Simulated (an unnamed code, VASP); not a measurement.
# Tl4S3 (P2_1/c): VASP beside the unnamed code, part 2 of 3

One calculation is typed for both programs; each brings its own data sets. How far apart do they land? Of the first pair: The structure shown is the start of the unnamed-code relaxation below; VASP solves that cell, so the two are compared at the walk's first step.

VASP 6.6.1 and the unnamed code.

So far: The structure; the unnamed code: relaxation, LDA.

### Step 3. VASP: single point, LDA, start cell, pair 1

Level of this step: LDA; plane waves and PAW (Tl_d, S) (VASP).

The same cell, functional (in two slightly different forms), mesh and smearing now go to VASP, with its own data sets.

Lines of VASP's logs that name or quote its potential files are left out.

Contents of INCAR:

```
SYSTEM = Tl4S3
PREC = Accurate
ENCUT = 400
EDIFF = 1E-06
NELM = 120
ISMEAR = -1
SIGMA = 0.01
LREAL = .FALSE.
ALGO = Normal
GGA = PW92
NBANDS = 164
LORBIT = 11
LWAVE = .FALSE.
LCHARG = .FALSE.
ISIF = 2
LASPH = .TRUE.
GGA_COMPAT = .FALSE.
EFERMI = MIDGAP
KPAR = 4
```

Contents of POSCAR:

```
Tl4S3
1.0
    7.9434000000      0.0000000000      0.0000000000
    0.0000000000     13.0918690000      0.0000000000
   -1.8657890000      0.0000000000      7.8163850000
Tl S
16 12
Direct
    0.3207529985      0.2303976422      0.4580152781
    0.6792469236      0.7303976422      0.0419846579
    0.6792469236      0.7696023578      0.5419846579
    0.3207529985      0.2696023578      0.9580152781
    0.8478646784      0.1943326999      0.5818891022
    0.1521352437      0.6943326999      0.9181108338
    0.1521352437      0.8056673001      0.4181108338
    0.8478646784      0.3056673001      0.0818891022
    0.8952360538      0.4499466234      0.7153913542
    0.1047638683      0.9499466234      0.7846085818
    0.1047638683      0.5500533766      0.2846085818
    0.8952360538      0.0500533766      0.2153913542
    0.5480157912      0.4980239070      0.2793880419
    0.4519841310      0.9980239070      0.2206118941
    0.4519841310      0.5019760930      0.7206118941
    0.5480157912      0.0019760929      0.7793880419
    0.0711131141      0.1486577279      0.9306918735
    0.9288868080      0.6486577279      0.5693080625
    0.9288868080      0.8513422721      0.0693080625
    0.0711131141      0.3513422721      0.4306918735
    0.5290985946      0.2562152127      0.7556405231
    0.4709013275      0.7562152127      0.7443594129
    0.4709013275      0.7437847873      0.2443594129
    0.5290985946      0.2437847873      0.2556405231
    0.2357769950      0.0413845800      0.4634085002
    0.7642229271      0.5413845800      0.0365914358
    0.7642229271      0.9586154200      0.5365914358
    0.2357769950      0.4586154200      0.9634085002
```

Contents of KPOINTS:

```
Automatic mesh
0
Gamma
4 2 4
0 0 0
```

The projector-augmented-wave data sets are Tl_d and S (LDA family, release 64).

Launch:

```console
> mpirun -np 4 vasp_std
```

Numbers of over 12 decimals in the logs are rounded to 6 here.

What it wrote:

```text
[banner, memory and clock lines left out]
running    4 mpi-ranks, on    1 nodes
 distrk:  each k-point on    1 cores,    4 groups
 distr:  one band on    1 cores,    1 groups

 POSCAR found type information on POSCAR TlS
 POSCAR found :  2 types and      28 ions
|                                                                             |
|               ----> ADVICE to this user running VASP <----                  |
|                                                                             |
|     You have a (more or less) 'large supercell' and for larger cells it     |
|     might be more efficient to use real-space projection operators.         |
|     Therefore, try LREAL= Auto in the INCAR file.                           |
|     Mind: For very accurate calculation, you might also keep the            |
|     reciprocal projection scheme (i.e. LREAL=.FALSE.).                      |
|                                                                             |

|                                                                             |
|               ----> ADVICE to this user running VASP <----                  |
|                                                                             |
|     You enforced a specific xc type in the INCAR file but a different       |
|     [... a line on the potential file left out ...]
|     I HOPE YOU KNOW WHAT YOU ARE DOING!                                     |
|                                                                             |

 LDA part: xc-table for (Slater(with rela. corr.)+PW92), standard interpolation
 POSCAR, INCAR and KPOINTS ok, starting setup
 FFT: planning ... GRIDC
 FFT: planning ... GRID_SOFT
 FFT: planning ... GRID
 WAVECAR not read
 entering main loop
       N       E                     dE             d eps       ncg     rms          rms(c)
DAV:   1     0.149827034847E+04    0.14983E+04   -0.12179E+05  6672   0.126E+03
DAV:   2    -0.112411029059E+02   -0.15095E+04   -0.14646E+04  7296   0.300E+02
DAV:   3    -0.112231088749E+03   -0.10099E+03   -0.99404E+02  7520   0.604E+01
DAV:   4    -0.114938306176E+03   -0.27072E+01   -0.26895E+01  7352   0.984E+00
DAV:   5    -0.115006023719E+03   -0.67718E-01   -0.67633E-01  7496   0.150E+00    0.250E+01
DAV:   6    -0.109150669961E+03    0.58554E+01   -0.13787E+01  7360   0.895E+00    0.181E+01
DAV:   7    -0.109227527973E+03   -0.76858E-01   -0.62018E+00  7328   0.431E+00    0.542E+00
DAV:   8    -0.109076881903E+03    0.15065E+00   -0.11579E+00  7064   0.281E+00    0.170E+00
DAV:   9    -0.109071340305E+03    0.55416E-02   -0.14019E-01  7032   0.808E-01    0.559E-01
DAV:  10    -0.109070765466E+03    0.57484E-03   -0.22661E-02  7288   0.318E-01    0.310E-01
DAV:  11    -0.109070703197E+03    0.62269E-04   -0.21977E-03  7280   0.111E-01    0.132E-01
DAV:  12    -0.109070755757E+03   -0.52560E-04   -0.38713E-04  7112   0.398E-02    0.690E-02
DAV:  13    -0.109070762533E+03   -0.67760E-05   -0.44739E-05  7344   0.219E-02    0.278E-02
DAV:  14    -0.109070753569E+03    0.89644E-05   -0.26493E-05  6112   0.101E-02    0.113E-02
DAV:  15    -0.109070753946E+03   -0.37776E-06   -0.44137E-06  5720   0.355E-03
   1 F= -.10907075E+03 E0= -.10907075E+03  d E =-.110887E-17
```

Hardware: 4 MPI ranks of AMD EPYC 9R45 (Zen 5), shared host.

Parts of OUTCAR (step 3):

```text
ion  position               nearest neighbor table
   1  0.321  0.230  0.458-  20 2.51  25 2.57  24 2.58  21 2.60  14 3.86   4 4.05   4 4.05  16 4.09
                             5 4.10   5 4.13
   2  0.679  0.730  0.042-  19 2.51  26 2.57  23 2.58  22 2.60  13 3.86   3 4.05   3 4.05  15 4.09
                             6 4.10   6 4.13
   3  0.679  0.770  0.542-  18 2.51  27 2.57  22 2.58  23 2.60  16 3.86   2 4.05   2 4.05  14 4.09
                             7 4.10   7 4.13
   4  0.321  0.270  0.958-  17 2.51  28 2.57  21 2.58  24 2.60  15 3.86   1 4.05   1 4.05  13 4.09
                             8 4.10   8 4.13
   5  0.848  0.194  0.582-  17 3.01  20 3.14  27 3.16  24 3.26  21 3.26   9 3.51  12 3.59  10 3.94
                            16 4.04   1 4.10   1 4.13
   6  0.152  0.694  0.918-  18 3.01  19 3.14  28 3.16  23 3.26  22 3.26  10 3.51  11 3.59   9 3.94
                            15 4.04   2 4.10   2 4.13
   7  0.152  0.806  0.418-  19 3.01  18 3.14  25 3.16  22 3.26  23 3.26  11 3.51  10 3.59  12 3.94
                            14 4.04   3 4.10   3 4.13
   8  0.848  0.306  0.082-  20 3.01  17 3.14  26 3.16  21 3.26  24 3.26  12 3.51   9 3.59  11 3.94
                            13 4.04   4 4.10   4 4.13
   9  0.895  0.450  0.715-  18 2.89  28 2.97  20 3.22  26 3.23   5 3.51   8 3.59  15 3.60   6 3.94
                            13 3.97
  10  0.105  0.950  0.785-  17 2.89  27 2.97  19 3.22  25 3.23   6 3.51   7 3.59  16 3.60   5 3.94
                            14 3.97
  11  0.105  0.550  0.285-  20 2.89  26 2.97  18 3.22  28 3.23   7 3.51   6 3.59  13 3.60   8 3.94
                            15 3.97
  12  0.895  0.050  0.215-  19 2.89  25 2.97  17 3.22  27 3.23   8 3.51   5 3.59  14 3.60   7 3.94
                            16 3.97
  13  0.548  0.498  0.279-  26 2.94  28 3.15  23 3.28  24 3.34  11 3.60  15 3.80   2 3.86   9 3.97
                             8 4.04   4 4.09
  14  0.452  0.998  0.221-  25 2.94  27 3.15  24 3.28  23 3.34  12 3.60  16 3.80   1 3.86  10 3.97
                             7 4.04   3 4.09
  15  0.452  0.502  0.721-  28 2.94  26 3.15  21 3.28  22 3.34   9 3.60  13 3.80   4 3.86  11 3.97
                             6 4.04   2 4.09
  16  0.548  0.002  0.779-  27 2.94  25 3.15  22 3.28  21 3.34  10 3.60  14 3.80   3 3.86  12 3.97
                             5 4.04   1 4.09
  17  0.071  0.149  0.931-   4 2.51  10 2.89   5 3.01   8 3.14  12 3.22
  18  0.929  0.649  0.569-   3 2.51   9 2.89   6 3.01   7 3.14  11 3.22
  19  0.929  0.851  0.069-   2 2.51  12 2.89   7 3.01   6 3.14  10 3.22
  20  0.071  0.351  0.431-   1 2.51  11 2.89   8 3.01   5 3.14   9 3.22
  21  0.529  0.256  0.756-   4 2.58   1 2.60   8 3.26   5 3.26  15 3.28  16 3.34
  22  0.471  0.756  0.744-   3 2.58   2 2.60   7 3.26   6 3.26  16 3.28  15 3.34
  23  0.471  0.744  0.244-   2 2.58   3 2.60   6 3.26   7 3.26  13 3.28  14 3.34
  24  0.529  0.244  0.256-   1 2.58   4 2.60   5 3.26   8 3.26  14 3.28  13 3.34
  25  0.236  0.041  0.463-   1 2.57  14 2.94  12 2.97  16 3.15   7 3.16  10 3.23
  26  0.764  0.541  0.037-   2 2.57  13 2.94  11 2.97  15 3.15   8 3.16   9 3.23
  27  0.764  0.959  0.537-   3 2.57  16 2.94  10 2.97  14 3.15   5 3.16  12 3.23
  28  0.236  0.459  0.963-   4 2.57  15 2.94   9 2.97  13 3.15   6 3.16  11 3.23

  LATTYP: Found a simple monoclinic cell.
 ALAT       =     7.9434000000
 B/A-ratio  =     1.6481442455
 C/A-ratio  =     1.0116554954
 COS(beta)  =    -0.2321792750

 Subroutine GETGRP returns: Found  4 space group operations
 (whereof  2 operations were pure point group operations)

The static configuration has the point symmetry S_2 .
 The point group associated with its full space group is C_2h.

 Found     20 irreducible k-points:

   k-points           NKPTS =     20   k-points in BZ     NKDIM =     20   number of bands    NBANDS=    164

   dimension x,y,z NGX =    54 NGY =   90 NGZ =   54
   dimension x,y,z NGXF=   108 NGYF=  180 NGZF=  108

   ENCUT  =  400.0 eV  29.40 Ry    5.42 a.u.  12.95 21.35 13.10*2*pi/ulx,y,z

   NELECT =     280.0000    total number of electrons

 k-points in reciprocal lattice and weights: Automatic mesh
   0.00000000  0.00000000  0.00000000       0.031
   0.25000000  0.00000000  0.00000000       0.062
   0.50000000  0.00000000  0.00000000       0.031
   0.00000000  0.50000000  0.00000000       0.031
   0.25000000  0.50000000  0.00000000       0.062
   0.50000000  0.50000000  0.00000000       0.031
   0.00000000  0.00000000  0.25000000       0.062
   0.25000000  0.00000000  0.25000000       0.062
   0.50000000  0.00000000  0.25000000       0.062
[...]
0.25000000  0.50000000  0.50000000       0.062
   0.50000000  0.50000000  0.50000000       0.031

 average (electrostatic) potential at core
       1 -85.5556       2 -85.5556       3 -85.5556       4 -85.5556       5 -85.1426
       6 -85.1426       7 -85.1426       8 -85.1426       9 -85.1078      10 -85.1078
      11 -85.1078      12 -85.1078      13 -85.1086      14 -85.1086      15 -85.1086
      16 -85.1086      17 -87.5681      18 -87.5681      19 -87.5681      20 -87.5681
      21 -87.7575      22 -87.7575      23 -87.7575      24 -87.7575      25 -87.5620
      26 -87.5620      27 -87.5620      28 -87.5620

 E-fermi :   4.0089

 k-point     1 :       0.0000    0.0000    0.0000
  band No.  band energies     occupation
    ...
    136       2.9111      2.00000
    137       3.1910      2.00000
    138       3.2537      2.00000
    139       3.2574      2.00000
    140       3.6240      2.00000
    141       4.3938      0.00000
    142       4.4285      0.00000
    143       4.8494      0.00000
    144       4.9463      0.00000
    145       5.1025      0.00000
    ...

 k-point     2 :       0.2500    0.0000    0.0000
  band No.  band energies     occupation
    ...
    136       2.9537      2.00000
    137       3.1013      2.00000
    138       3.1701      2.00000
    139       3.3509      2.00000
    140       3.5511      2.00000
    141       4.3978      0.00000
    142       4.6986      0.00000
    143       4.8755      0.00000
    144       5.0044      0.00000
    145       5.3176      0.00000
    ...

 k-point     3 :       0.5000    0.0000    0.0000
  band No.  band energies     occupation
    ...
    136       3.0150      2.00000
    137       3.0171      2.00000
    138       3.1395      2.00000
    139       3.3951      2.00000
    140       3.5402      2.00000
    141       4.5056      0.00000
    142       4.7555      0.00000
    143       4.8297      0.00000
    144       5.0509      0.00000
    145       5.4100      0.00000
    ...

  Total      -14.7817724    -15.6613909    -15.5634079      0.0000000      0.0000000      0.3128127
  in kB      -29.1355397    -30.8693074    -30.6761784      0.0000000      0.0000000      0.6165680
  external PRESSURE =     -30.2270085 kB  Pullay stress =       0.0000000 kB

  energy-cutoff  :      400.00
  volume of cell :      812.86
      direct lattice vectors                 reciprocal lattice vectors
     7.943400000  0.000000000  0.000000000     0.125890677  0.000000000  0.030050393
     0.000000000 13.091869000  0.000000000     0.000000000  0.076383288  0.000000000
    -1.865789000  0.000000000  7.816385000     0.000000000  0.000000000  0.127936380

 POSITION                                       TOTAL-FORCE (eV/Angst)
 -----------------------------------------------------------------------------------
      1.69331      3.01634      3.58002         0.042287     -0.025143      0.048175
      5.31720      9.56227      0.32817        -0.042287     -0.025143     -0.048175
      4.38430     10.07553      4.23636        -0.042287      0.025143     -0.048175
      0.76042      3.52960      7.48822         0.042287      0.025143      0.048175
      5.64925      2.54418      4.54827        -0.001388      0.000502      0.036436
     -0.50453      9.09011      7.17631         0.001388      0.000502     -0.036436
      0.42836     10.54769      3.26812         0.001388     -0.000502     -0.036436
      6.58214      4.00176      0.64008        -0.001388     -0.000502      0.036436
      5.77645      5.89064      5.59177         0.081627      0.096364      0.065023
     -0.63173     12.43658      6.13280        -0.081627      0.096364     -0.065023
      0.30116      7.20123      2.22461        -0.081627     -0.096364     -0.065023
      6.70934      0.65529      1.68358         0.081627     -0.096364      0.065023
      3.83183      6.52006      2.18380        -0.018653      0.038424     -0.159045
      3.17868     13.06600      1.72439         0.018653      0.038424      0.159045
      2.24578      6.57181      5.63258         0.018653     -0.038424      0.159045
      2.89894      0.02587      6.09200        -0.018653     -0.038424     -0.159045
     -1.17159      1.94621      7.27465        -0.079960      0.011908     -0.064510
      6.31631      8.49214      4.44993         0.079960      0.011908      0.064510
      7.24921     11.14566      0.54174         0.079960     -0.011908      0.064510
     -0.23870      4.59973      3.36645        -0.079960     -0.011908     -0.064510
      2.79298      3.35434      5.90638        -0.017321     -0.004985     -0.008843
      2.35174      9.90027      5.81820         0.017321     -0.004985      0.008843
      3.28463      9.73753      1.91001         0.017321      0.004985      0.008843
      3.72587      3.19160      1.99818        -0.017321      0.004985     -0.008843
      1.00825      0.54180      3.62218         0.012557     -0.070282     -0.041227
      6.00226      7.08774      0.28601        -0.012557     -0.070282      0.041227
      5.06936     12.55007      4.19421        -0.012557      0.070282      0.041227
      0.07535      6.00413      7.53037         0.012557      0.070282     -0.041227
 -----------------------------------------------------------------------------------
    total drift:                                0.004730      0.000001      0.002147

  FREE ENERGIE OF THE ION-ELECTRON SYSTEM (eV)
  ---------------------------------------------------
  free  energy   TOTEN  =      -109.0707539465 eV

  energy  without entropy=     -109.0707539465  energy(sigma->0) =     -109.07075395

 total charge
# of ion       s       p       d       tot
------------------------------------------
    1        0.958   0.576   9.718  11.252
    2        0.958   0.576   9.718  11.252
    3        0.958   0.576   9.718  11.252
    4        0.958   0.576   9.718  11.252
    5        1.263   0.211   9.656  11.130
    6        1.263   0.211   9.656  11.130
    7        1.263   0.211   9.656  11.130
    8        1.263   0.211   9.656  11.130
    9        1.238   0.252   9.654  11.145
   10        1.238   0.252   9.654  11.145
   11        1.238   0.252   9.654  11.145
   12        1.238   0.252   9.654  11.145
   13        1.261   0.212   9.654  11.126
   14        1.261   0.212   9.654  11.126
   15        1.261   0.212   9.654  11.126
   16        1.261   0.212   9.654  11.126
   17        1.357   2.287   0.000   3.645
   18        1.357   2.287   0.000   3.645
   19        1.357   2.287   0.000   3.645
   20        1.357   2.287   0.000   3.645
   21        1.358   2.285   0.000   3.644
   22        1.358   2.285   0.000   3.644
   23        1.358   2.285   0.000   3.644
   24        1.358   2.285   0.000   3.644
   25        1.356   2.287   0.000   3.643
   26        1.356   2.287   0.000   3.643
   27        1.356   2.287   0.000   3.643
   28        1.356   2.287   0.000   3.643
--------------------------------------------------
tot         35.164  32.441 154.729 222.335

[... 3 further parts left out ...]
```

The run ends at a pressure of -3.02 GPa, with forces up to 0.16 eV/Å.

### Step 4. Comparison

Known differences besides the potentials themselves: the cutoff is 420 eV in the unnamed code and 400 eV in VASP; VASP's log shows a relativistic correction to its local exchange, the unnamed code's none. Total energies have different zeros and are not compared.

Forces on 7 of the 28 atoms, those with the largest forces and the largest differences (eV/Å; atoms numbered as in POSCAR):

| atom | unnamed code x, y, z | VASP x, y, z |
| --- | --- | --- |
| Tl9 | 0.087, 0.101, 0.067 | 0.082, 0.096, 0.065 |
| Tl10 | -0.087, 0.101, -0.067 | -0.082, 0.096, -0.065 |
| Tl11 | -0.087, -0.101, -0.067 | -0.082, -0.096, -0.065 |
| Tl13 | -0.016, 0.040, -0.168 | -0.019, 0.038, -0.159 |
| Tl14 | 0.016, 0.040, 0.168 | 0.019, 0.038, 0.159 |
| Tl15 | 0.016, -0.040, 0.168 | 0.019, -0.038, 0.159 |
| Tl16 | -0.016, -0.040, -0.168 | -0.019, -0.038, -0.159 |

The forces differ by 3.7 meV/Å r.m.s., which is 6.3 % of the r.m.s. force of 0.058 eV/Å (both taken over all components).

### Step 5. The unnamed code: relaxation, LDA

This run makes the geometry at which the two programs are then compared. The cell compared in this pair holds 726.27 Å³, against 812.86 Å³ for the pair before.

The structure compared here is the end of the unnamed-code relaxation.

This is the run of step 2 again, met here at its other cell.

(Continued in part 3 of 3.)

[Lines on the potential files, build, host, timing and source positions are cut from VASP's logs without a mark.]

[Logs are printed without paths, hosts, clocks, repeated set-up lines and the standing remarks that a program may print on its own settings, such as how far it seeks lower states.]

[Hosts, paths, dates, database ids (printed as entryN), source tags and the programs' standing remarks are cut or masked in the printed files.]

[VASP runs that did not converge can be left out without a line of their own.]
